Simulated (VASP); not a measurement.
Crystal: BaHg.

```xyz
2
Lattice="4.1788 0.0000 0.0000 0.0000 4.1788 0.0000 0.0000 0.0000 4.1788" Properties=species:S:1:pos:R:3 pbc="T T T"
Hg    2.0894    2.0894    2.0894
Ba    0.0000    0.0000    0.0000
```

The cell comes from a database or a generator and needn't be the stable form of this composition.

Base run:

```yaml
Program: VASP 6.6.1
Functional: SCAN
Potentials_or_basis: VASP PAW PBE potentials, release 64 (Hg, Ba_sv)
Cutoff: 520 eV
k_mesh: 7 × 7 × 7
Occupations: fermi-dirac, width 0.05 eV
Spin: no spin polarisation
```

Its results: pressure -0.6 GPa.

**Question.** The run is repeated on the same cell with these changes: functional from SCAN to r2SCAN. What comes out?

**Answer.** Pressure 0.0 GPa.

Caveats: the PAW data sets were made with another functional, which shifts forces and pressure a little.

Wall times with 2 atoms in the input: r2SCAN band structure, 2.1 min; SCAN band structure, 3.4 min. They ran on one MPI rank of Intel Xeon Platinum 8559C (Emerald Rapids). This isn't a like-for-like benchmark. The hosts were shared with other jobs, which can slow a run.
